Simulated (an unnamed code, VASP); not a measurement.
# SiC (Moissanite 3C): VASP beside the unnamed code, part 2 of 2

Aim: how closely do two programs agree when they are given the same cell, functional and k mesh? The cell is taken from a series of runs on this material, whose earlier steps may have relaxed, scaled, displaced or heated it; both programs get it as it stands.

VASP 6.6.1 and the unnamed code.

So far: The starting structure; the unnamed code: zone-centre phonons, LDA.

## (3) VASP: zone-centre phonons, LDA

Level of this step: LDA; plane waves and PAW (Si, C) (VASP).

The same cell, functional (in two slightly different forms) and mesh now go to VASP, with its own data sets.

Lines of VASP's logs that name or quote its potential files are left out.

INCAR

```
SYSTEM = SiC
PREC = Accurate
ENCUT = 600
EDIFF = 1E-08
NELM = 120
ISMEAR = 0
SIGMA = 0.01
LREAL = .FALSE.
ALGO = Normal
GGA = PW92
NBANDS = 10
LORBIT = 11
LWAVE = .FALSE.
LCHARG = .FALSE.
ISIF = 2
IBRION = 8
LEPSILON = .TRUE.
LASPH = .TRUE.
GGA_COMPAT = .FALSE.
EFERMI = MIDGAP
```

POSCAR

```
SiC
1.0
    0.0000000000      2.1644841104      2.1644841104
    2.1644841104      0.0000000000      2.1644841104
    2.1644841104      2.1644841104      0.0000000000
Si C
1 1
Direct
    0.0000000000      0.0000000000      0.0000000000
    0.7500000000      0.7500000000      0.7500000000
```

KPOINTS

```
Automatic mesh
0
Gamma
10 10 10
0 0 0
```

PAW data sets: Si and C (LDA family, release 64).

Command:

```
$ mpirun -np 1 vasp_std
```

Numbers of over 12 decimals in the logs are rounded to 6 here.

The program printed:

```text
[banner, memory and clock lines left out]
running    1 mpi-ranks, on    1 nodes
 distrk:  each k-point on    1 cores,    1 groups
 distr:  one band on    1 cores,    1 groups

 POSCAR found type information on POSCAR SiC
 POSCAR found :  2 types and       2 ions
|                                                                             |
|               ----> ADVICE to this user running VASP <----                  |
|                                                                             |
|     You enforced a specific xc type in the INCAR file but a different       |
|     [... a line on the potential file left out ...]
|     I HOPE YOU KNOW WHAT YOU ARE DOING!                                     |
|                                                                             |

 LDA part: xc-table for (Slater(with rela. corr.)+PW92), standard interpolation
 POSCAR, INCAR and KPOINTS ok, starting setup
 FFT: planning ... GRIDC
 FFT: planning ... GRID_SOFT
 FFT: planning ... GRID
 WAVECAR not read
 entering main loop
       N       E                     dE             d eps       ncg     rms          rms(c)
DAV:   1     0.165271160573E+01    0.16527E+01   -0.44244E+03   996   0.767E+02
DAV:   2    -0.181620645246E+02   -0.19815E+02   -0.18461E+02  1276   0.114E+02
DAV:   3    -0.187555539130E+02   -0.59349E+00   -0.59233E+00  1122   0.170E+01
DAV:   4    -0.187582044623E+02   -0.26505E-02   -0.26502E-02  1104   0.141E+00
DAV:   5    -0.187582173615E+02   -0.12899E-04   -0.12899E-04  1098   0.912E-02    0.928E+00
DAV:   6    -0.167519002045E+02    0.20063E+01   -0.75754E+00   982   0.133E+01    0.408E+00
DAV:   7    -0.166762072099E+02    0.75693E-01   -0.39458E-01  1090   0.393E+00    0.182E+00
DAV:   8    -0.166556213472E+02    0.20586E-01   -0.27187E-02  1006   0.107E+00    0.178E-01
DAV:   9    -0.166552583414E+02    0.36301E-03   -0.17971E-03  1142   0.248E-01    0.949E-02
DAV:  10    -0.166552729173E+02   -0.14576E-04   -0.11306E-04  1014   0.710E-02    0.318E-02
DAV:  11    -0.166552733220E+02   -0.40471E-06   -0.31636E-06  1102   0.121E-02    0.133E-02
DAV:  12    -0.166552730984E+02    0.22362E-06   -0.67921E-07   982   0.429E-03    0.591E-04
DAV:  13    -0.166552730978E+02    0.61368E-09   -0.29294E-08  1034   0.115E-03
   1 F= -.16655273E+02 E0= -.16655273E+02  d E =0.000000E+00
 Linear response reoptimize wavefunctions to high precision
DAV:   1    -0.166552730982E+02   -0.43406E-09   -0.41532E-10   664   0.146E-04
DAV:   2    -0.166552730982E+02    0.16371E-10   -0.14461E-11   498   0.339E-05
 Linear response G [H, r] |phi>, progress :
  Direction:   1
       N       E                     dE             d eps       ncg     rms
RMM:   1    -0.411674117937E+02   -0.41167E+02   -0.49703E+01  2409   0.434E+01
RMM:   2    -0.324245894354E+02    0.87428E+01   -0.24364E+00  1510   0.113E+01
RMM:   3    -0.324267151657E+02   -0.21257E-02   -0.64511E-02  1555   0.112E+00
RMM:   4    -0.324231811433E+02    0.35340E-02   -0.60812E-03  1626   0.129E-01
RMM:   5    -0.324227093937E+02    0.47175E-03   -0.10515E-03  1630   0.177E-02
RMM:   6    -0.324226542360E+02    0.55158E-04   -0.49360E-04  1700   0.364E-03
RMM:   7    -0.324226497596E+02    0.44764E-05   -0.44647E-04  1602   0.180E-03
RMM:   8    -0.324226499576E+02   -0.19801E-06   -0.44032E-04  1372   0.154E-03
RMM:   9    -0.324226482032E+02    0.17544E-05   -0.44964E-04  1199   0.151E-03
RMM:  10    -0.324226632556E+02   -0.15052E-04   -0.73840E-04  1097   0.150E-03
RMM:  11    -0.324226377453E+02    0.25510E-04   -0.10367E-04   937   0.149E-03
 Linear response G [H, r] |phi>, progress :
  Direction:   2
       N       E                     dE             d eps       ncg     rms
RMM:   1    -0.382095424482E+02   -0.38210E+02   -0.54299E+01  2407   0.410E+01
RMM:   2    -0.324620400811E+02    0.57475E+01   -0.19624E+00  1503   0.967E+00
RMM:   3    -0.324364311053E+02    0.25609E-01   -0.58215E-02  1550   0.915E-01
RMM:   4    -0.324325762898E+02    0.38548E-02   -0.58999E-03  1615   0.103E-01
RMM:   5    -0.324320604595E+02    0.51583E-03   -0.55669E-04  1630   0.144E-02
RMM:   6    -0.324320013180E+02    0.59142E-04    0.38707E-05  1698   0.327E-03
RMM:   7    -0.324319960801E+02    0.52379E-05    0.91640E-05  1570   0.182E-03
RMM:   8    -0.324319952525E+02    0.82753E-06    0.10764E-04  1362   0.161E-03
RMM:   9    -0.324319829567E+02    0.12296E-04    0.29493E-04  1202   0.159E-03
RMM:  10    -0.324320036376E+02   -0.20681E-04    0.61853E-04  1126   0.158E-03
RMM:  11    -0.324320209992E+02   -0.17362E-04   -0.20871E-04   923   0.157E-03
 Linear response G [H, r] |phi>, progress :
  Direction:   3
       N       E                     dE             d eps       ncg     rms
RMM:   1    -0.255943157648E+02   -0.25594E+02    0.83386E+01  2283   0.421E+01
RMM:   2    -0.223476453946E+02    0.32467E+01   -0.21614E+00  1490   0.104E+01
RMM:   3    -0.223416569653E+02    0.59884E-02   -0.28337E-02  1527   0.106E+00
RMM:   4    -0.223411783992E+02    0.47857E-03   -0.36601E-04  1623   0.125E-01
RMM:   5    -0.223411754656E+02    0.29336E-05   -0.14034E-05  1617   0.178E-02
RMM:   6    -0.223411750986E+02    0.36700E-06   -0.37460E-06  1648   0.377E-03
RMM:   7    -0.223411750243E+02    0.74292E-07   -0.29341E-06  1505   0.183E-03
RMM:   8    -0.223411750466E+02   -0.22290E-07   -0.35248E-06  1335   0.155E-03
[...]
dielectric tensor                  component  3 :     0.694    -0.600     4.380
 Linear response to external field, progress :
  Direction:   1
       N       E                     dE             d eps       ncg     rms          rms(c)
RMM:   1    -0.343755603108E+00   -0.34376E+00   -0.13724E+00  7814   0.252E+00
RMM:   2    -0.352296560542E+00   -0.85410E-02   -0.26087E-03  5462   0.368E-01    0.863E-01
RMM:   3    -0.342567721150E+00    0.97288E-02   -0.49461E-03  5440   0.418E-01    0.500E-01
RMM:   4    -0.351382521612E+00   -0.88148E-02   -0.59883E-03  5493   0.462E-01    0.749E-02
RMM:   5    -0.353408920247E+00   -0.20264E-02   -0.13017E-04  5545   0.846E-02    0.933E-03
RMM:   6    -0.353493586171E+00   -0.84666E-04   -0.11052E-06  5725   0.847E-03    0.468E-03
RMM:   7    -0.353537505676E+00   -0.43920E-04   -0.62855E-08  5718   0.217E-03    0.287E-04
RMM:   8    -0.353540838856E+00   -0.33332E-05    0.10568E-08  6046   0.437E-04    0.113E-04
RMM:   9    -0.353540036267E+00    0.80259E-06    0.13258E-08  5098   0.163E-04    0.187E-05
RMM:  10    -0.353540198835E+00   -0.16257E-06    0.13577E-08  3369   0.689E-05    0.662E-06
 change of polarisation eV/A/(eV/A) component  1 :     0.668     0.179     0.112
 dielectric tensor                  component  1 :     6.964     1.597     0.996
 Linear response to external field, progress :
  Direction:   2
       N       E                     dE             d eps       ncg     rms          rms(c)
RMM:   1    -0.343755768448E+00   -0.34376E+00   -0.13724E+00  7813   0.252E+00
RMM:   2    -0.352296493729E+00   -0.85407E-02   -0.26119E-03  5464   0.368E-01    0.863E-01
RMM:   3    -0.342567856754E+00    0.97286E-02   -0.49463E-03  5437   0.418E-01    0.500E-01
RMM:   4    -0.351382506009E+00   -0.88146E-02   -0.59887E-03  5499   0.462E-01    0.749E-02
RMM:   5    -0.353408855086E+00   -0.20263E-02   -0.13015E-04  5549   0.846E-02    0.932E-03
RMM:   6    -0.353493536106E+00   -0.84681E-04   -0.11185E-06  5729   0.847E-03    0.468E-03
RMM:   7    -0.353537467972E+00   -0.43932E-04   -0.65453E-08  5711   0.217E-03    0.286E-04
RMM:   8    -0.353540800194E+00   -0.33322E-05    0.76175E-09  6049   0.436E-04    0.112E-04
RMM:  10    -0.353540151307E+00   -0.15126E-06    0.13048E-08  3364   0.675E-05    0.775E-06
 change of polarisation eV/A/(eV/A) component  2 :     0.148     0.668     0.125
 dielectric tensor                  component  2 :     1.316     6.964     1.120
 Linear response to external field, progress :
  Direction:   3
       N       E                     dE             d eps       ncg     rms          rms(c)
RMM:   1    -0.343755655547E+00   -0.34376E+00   -0.13724E+00  7813   0.252E+00
RMM:   2    -0.352296579775E+00   -0.85409E-02   -0.26090E-03  5462   0.368E-01    0.863E-01
RMM:   3    -0.342567875028E+00    0.97287E-02   -0.49458E-03  5439   0.418E-01    0.500E-01
RMM:   4    -0.351382563887E+00   -0.88147E-02   -0.59885E-03  5495   0.462E-01    0.749E-02
RMM:   5    -0.353408835470E+00   -0.20263E-02   -0.13018E-04  5543   0.846E-02    0.933E-03
RMM:   6    -0.353493543916E+00   -0.84708E-04   -0.11141E-06  5727   0.847E-03    0.468E-03
RMM:   7    -0.353537462104E+00   -0.43918E-04   -0.63821E-08  5706   0.217E-03    0.286E-04
RMM:   8    -0.353540805928E+00   -0.33438E-05    0.98569E-09  6039   0.437E-04    0.112E-04
RMM:   9    -0.353540003379E+00    0.80255E-06    0.12702E-08  5103   0.163E-04    0.197E-05
RMM:  10    -0.353540153185E+00   -0.14981E-06    0.13653E-08  3364   0.680E-05    0.771E-06
 change of polarisation eV/A/(eV/A) component  3 :     0.120     0.170     0.668
 dielectric tensor                  component  3 :     1.073     1.520     6.964
 Linear response DOF=           2
 Linear response progress:
  Degree of freedom:   1/  2
       N       E                     dE             d eps       ncg     rms          rms(c)
RMM:   1    -0.164464315622E-01   -0.16446E-01   -0.80125E-03  8037   0.873E-01
RMM:   2    -0.143486594724E-01    0.20978E-02   -0.39440E-04  5272   0.192E-01    0.132E-01
RMM:   3    -0.142853207173E-01    0.63339E-04   -0.15937E-04  5377   0.479E-02    0.753E-02
RMM:   4    -0.143565294628E-01   -0.71209E-04   -0.14923E-04  5395   0.470E-02    0.881E-03
RMM:   5    -0.143362215382E-01    0.20308E-04    0.49833E-06  5489   0.782E-03    0.131E-03
RMM:   6    -0.143346767978E-01    0.15447E-05   -0.60024E-07  5592   0.804E-04    0.635E-04
RMM:   7    -0.143333557438E-01    0.13211E-05   -0.98338E-07  5620   0.303E-04    0.778E-05
RMM:   8    -0.143333367661E-01    0.18978E-07   -0.20940E-08  5877   0.110E-04    0.196E-05
RMM:   9    -0.143333794521E-01   -0.42686E-07   -0.23418E-07  5923   0.830E-05    0.331E-06
RMM:  10    -0.143333797437E-01   -0.29162E-09   -0.33574E-07  5584   0.728E-05    0.920E-07
RMM:  11    -0.143333689387E-01    0.10805E-07   -0.26752E-08  3421   0.710E-05    0.547E-08
 first order change of Fermi-energy   0.15939E+01
 force on displaced ion       1 direction 1 : -19.671  -0.000  -0.000
 Born effective charge ion    1 direction 1 :   2.712   0.000   0.000
 Linear response progress:
  Degree of freedom:   2/  2
       N       E                     dE             d eps       ncg     rms          rms(c)
RMM:   1    -0.126736575613E+00   -0.12674E+00    0.55615E-02  7472   0.209E+00
RMM:   2    -0.123705503410E+00    0.30311E-02   -0.26671E-03  5231   0.409E-01    0.209E-01
RMM:   3    -0.123709610536E+00   -0.41071E-05   -0.82671E-04  5148   0.176E-01    0.103E-01
RMM:   4    -0.124769569509E+00   -0.10600E-02   -0.63100E-04  5198   0.147E-01    0.187E-02
RMM:   5    -0.124747878416E+00    0.21691E-04   -0.11832E-05  5454   0.212E-02    0.184E-03
RMM:   6    -0.124755653644E+00   -0.77752E-05   -0.59151E-07  5657   0.245E-03    0.893E-04
RMM:   7    -0.124751192914E+00    0.44607E-05   -0.49426E-07  5642   0.571E-04    0.100E-04
RMM:   8    -0.124751887850E+00   -0.69494E-06   -0.29684E-07  5680   0.201E-04    0.282E-05
RMM:   9    -0.124751814565E+00    0.73285E-07   -0.24659E-07  5999   0.126E-04    0.354E-06
RMM:  10    -0.124751834377E+00   -0.19812E-07   -0.27053E-07  5910   0.106E-04    0.184E-06
RMM:  11    -0.124751837075E+00   -0.26978E-08   -0.57807E-07  4713   0.103E-04    0.166E-07
RMM:  12    -0.124751837657E+00   -0.58246E-09   -0.35630E-07  3135   0.103E-04    0.675E-08
 first order change of Fermi-energy  -0.15935E+01
 force on displaced ion       2 direction 1 : -19.667   0.000   0.000
 Born effective charge ion    2 direction 1 :  -2.720   0.000   0.000
 Born effective charges drift removed
 Linear response finished
```

Hardware: 1 MPI rank of Intel Xeon Platinum 8488C (Sapphire Rapids), shared host.

From OUTCAR (step 3):

```text
ion  position               nearest neighbor table
   1  0.000  0.000  0.000-   2 1.87   2 1.87   2 1.87   2 1.87
   2  0.750  0.750  0.750-   1 1.87   1 1.87   1 1.87   1 1.87

  LATTYP: Found a face centered cubic cell.
 ALAT       =     4.3289682208

 Subroutine GETGRP returns: Found 24 space group operations
 (whereof 24 operations were pure point group operations)

The static configuration has the point symmetry T_d .

 Found     47 irreducible k-points:

   k-points           NKPTS =     47   k-points in BZ     NKDIM =     47   number of bands    NBANDS=     10

   dimension x,y,z NGX =    24 NGY =   24 NGZ =   24
   dimension x,y,z NGXF=    48 NGYF=   48 NGZF=   48

   ENCUT  =  600.0 eV  44.10 Ry    6.64 a.u.   6.11  6.11  6.11*2*pi/ulx,y,z

   NELECT =       8.0000    total number of electrons

 k-points in reciprocal lattice and weights: Automatic mesh
   0.00000000  0.00000000  0.00000000       0.001
   0.10000000  0.00000000  0.00000000       0.008
   0.20000000  0.00000000  0.00000000       0.008
   0.30000000  0.00000000  0.00000000       0.008
   0.40000000  0.00000000  0.00000000       0.008
   0.50000000  0.00000000  0.00000000       0.004
   0.10000000  0.10000000  0.00000000       0.006
   0.20000000  0.10000000  0.00000000       0.024
   0.30000000  0.10000000  0.00000000       0.024
[...]
-0.30000000  0.40000000  0.20000000       0.024
  -0.30000000  0.50000000  0.20000000       0.012

 average (electrostatic) potential at core
       1 -81.6646       2 -48.7501

  Total       -0.0034451     -0.0034451     -0.0034451     -0.0000000      0.0000000      0.0000000
  in kB       -0.2721549     -0.2721549     -0.2721549     -0.0000000      0.0000000      0.0000000
  external PRESSURE =      -0.2721549 kB  Pullay stress =       0.0000000 kB

  energy-cutoff  :      600.00
  volume of cell :       20.28
      direct lattice vectors                 reciprocal lattice vectors
     0.000000000  2.164484110  2.164484110    -0.231001927  0.231001927  0.231001927
     2.164484110  0.000000000  2.164484110     0.231001927 -0.231001927  0.231001927
     2.164484110  2.164484110  0.000000000     0.231001927  0.231001927 -0.231001927

 POSITION                                       TOTAL-FORCE (eV/Angst)
 -----------------------------------------------------------------------------------
      0.00000      0.00000      0.00000        -0.000000     -0.000000     -0.000000
      3.24673      3.24673      3.24673         0.000000      0.000000      0.000000
 -----------------------------------------------------------------------------------
    total drift:                               -0.000000     -0.000000     -0.000000

 MACROSCOPIC STATIC DIELECTRIC TENSOR (including local field effects in DFT)
 ------------------------------------------------------
           6.963777     0.000000    -0.000000
          -0.000000     6.963777    -0.000000
           0.000000    -0.000000     6.963777
 ------------------------------------------------------

 PIEZOELECTRIC TENSOR (including local field effects)  for field in x, y, z        (C/m^2)
          XX          YY          ZZ          XY          YZ          ZX
  --------------------------------------------------------------------------------
  x    -0.00000    -0.00000     0.00000     0.00000     0.98851     0.00000
  y    -0.00000     0.00000    -0.00000     0.00000     0.00000     0.98851
  z    -0.00000     0.00000    -0.00000     0.98851     0.00000     0.00000

 BORN EFFECTIVE CHARGES (including local field effects) (in |e|, cummulative output)
 ---------------------------------------------------------------------------------
 ion    1
    1     2.71692     0.00000     0.00000
    2     0.00000     2.71692     0.00000
    3     0.00000     0.00000     2.71692
 ion    2
    1    -2.71692    -0.00000     0.00000
    2    -0.00000    -2.71692    -0.00000
    3    -0.00000     0.00000    -2.71692

 Eigenvectors and eigenvalues of the dynamical matrix
 ----------------------------------------------------

   1 f  =   23.903282 THz   150.188747 2PiTHz  797.327648 cm-1    98.855985 meV
             X         Y         Z           dx          dy          dz
      0.000000  0.000000  0.000000     0.000000    0.547351    0.000000
      3.246726  3.246726  3.246726     0.000000   -0.836903    0.000000

   2 f  =   23.903282 THz   150.188747 2PiTHz  797.327648 cm-1    98.855985 meV
             X         Y         Z           dx          dy          dz
      0.000000  0.000000  0.000000    -0.547351    0.000000    0.000000
      3.246726  3.246726  3.246726     0.836903    0.000000    0.000000

   3 f  =   23.903282 THz   150.188747 2PiTHz  797.327648 cm-1    98.855985 meV
             X         Y         Z           dx          dy          dz
      0.000000  0.000000  0.000000     0.000000    0.000000   -0.547351
      3.246726  3.246726  3.246726     0.000000    0.000000    0.836903

   4 f/i=    0.000975 THz     0.006125 2PiTHz    0.032514 cm-1     0.004031 meV
             X         Y         Z           dx          dy          dz
      0.000000  0.000000  0.000000     0.836903    0.000000    0.000000
      3.246726  3.246726  3.246726     0.547351    0.000000    0.000000

   5 f/i=    0.000975 THz     0.006125 2PiTHz    0.032514 cm-1     0.004031 meV
             X         Y         Z           dx          dy          dz
      0.000000  0.000000  0.000000     0.000000   -0.836903    0.000000
      3.246726  3.246726  3.246726     0.000000   -0.547351    0.000000

   6 f/i=    0.000975 THz     0.006125 2PiTHz    0.032514 cm-1     0.004031 meV
             X         Y         Z           dx          dy          dz
      0.000000  0.000000  0.000000     0.000000    0.000000    0.836903
      3.246726  3.246726  3.246726     0.000000    0.000000    0.547351

 MACROSCOPIC STATIC DIELECTRIC TENSOR IONIC CONTRIBUTION
 ------------------------------------------------------
           3.348452     0.000000     0.000000
           0.000000     3.348452     0.000000
           0.000000     0.000000     3.348452
 ------------------------------------------------------

 ELASTIC MODULI CONTR FROM IONIC RELAXATION (kBar)
 Direction    XX          YY          ZZ          XY          YZ          ZX
 --------------------------------------------------------------------------------
 XX          -0.0000     -0.0000      0.0000     -0.0000      0.0000      0.0000
 YY          -0.0000     -0.0000     -0.0000     -0.0000     -0.0000      0.0000
 ZZ           0.0000     -0.0000     -0.0000      0.0000     -0.0000      0.0000
 XY          -0.0000     -0.0000      0.0000   -273.9268      0.0000      0.0000
 YZ           0.0000     -0.0000     -0.0000      0.0000   -273.9268      0.0000
 ZX           0.0000      0.0000      0.0000      0.0000      0.0000   -273.9268
 --------------------------------------------------------------------------------

 PIEZOELECTRIC TENSOR IONIC CONTR  for field in x, y, z        (C/m^2)
          XX          YY          ZZ          XY          YZ          ZX
  --------------------------------------------------------------------------------
  x     0.00000    -0.00000    -0.00000     0.00000    -0.90118    -0.00000
  y     0.00000     0.00000     0.00000    -0.00000    -0.00000    -0.90118
  z    -0.00000    -0.00000     0.00000    -0.90118    -0.00000     0.00000
```

## (4) Comparison

Known differences besides the potentials themselves: fixed occupations in the unnamed code, narrow Gaussian smearing in VASP; VASP's response is taken on the typed mesh, the unnamed code refines its own for the field response alone; the cutoff is 420 eV in the unnamed code and 600 eV in VASP; VASP's log shows a relativistic correction to its local exchange, the unnamed code's none. Total energies have different zeros and are not compared.

Compared:

| quantity | unnamed code | VASP | difference |
| --- | --- | --- | --- |
| ε∞ xx | 6.92 | 6.96 | -0.60 % |
| ε∞ yy | 6.92 | 6.96 | -0.60 % |
| ε∞ zz | 6.92 | 6.96 | -0.60 % |
| Born charge of Si1 (mean of the diagonal) (e) | 2.73 | 2.72 | +0.01 |
| Born charge of C2 (mean of the diagonal) (e) | -2.73 | -2.72 | -0.01 |
| optical mode 1 to 3 (cm⁻¹) | 797.6 | 797.3 | +0.03 % |

Modes are paired by rising frequency, not by their patterns, so a pair may set unlike modes beside each other; they are those without the splitting of longitudinal modes.

## (5) Summary of results

```
r.m.s. difference of the optical zone-centre modes, each program's sorted by frequency (zone-centre phonons, LDA) : 0.26 cm⁻¹
difference in ε∞ xx (zone-centre phonons, LDA)                                                                    : -0.6 %
```

What this shows: The r.m.s. difference of the optical zone-centre modes, each program's sorted by frequency is 0.26 cm⁻¹ (zone-centre phonons, LDA). Among the rows given in per cent, the largest difference of the zone-centre phonons, LDA pair is in ε∞ xx, -0.6 %. How closely two codes agree says nothing of how well the functional describes the real material.

[Lines on the potential files, build, host, timing and source positions are cut from VASP's logs without a mark.]

[Logs are printed without paths, hosts, clocks, repeated set-up lines and the standing remarks that a program may print on its own settings, such as how far it seeks lower states.]

[Hosts, paths, dates, database ids (printed as entryN), source tags and the programs' standing remarks are cut or masked in the printed files.]

[VASP runs that did not converge can be left out without a line of their own.]
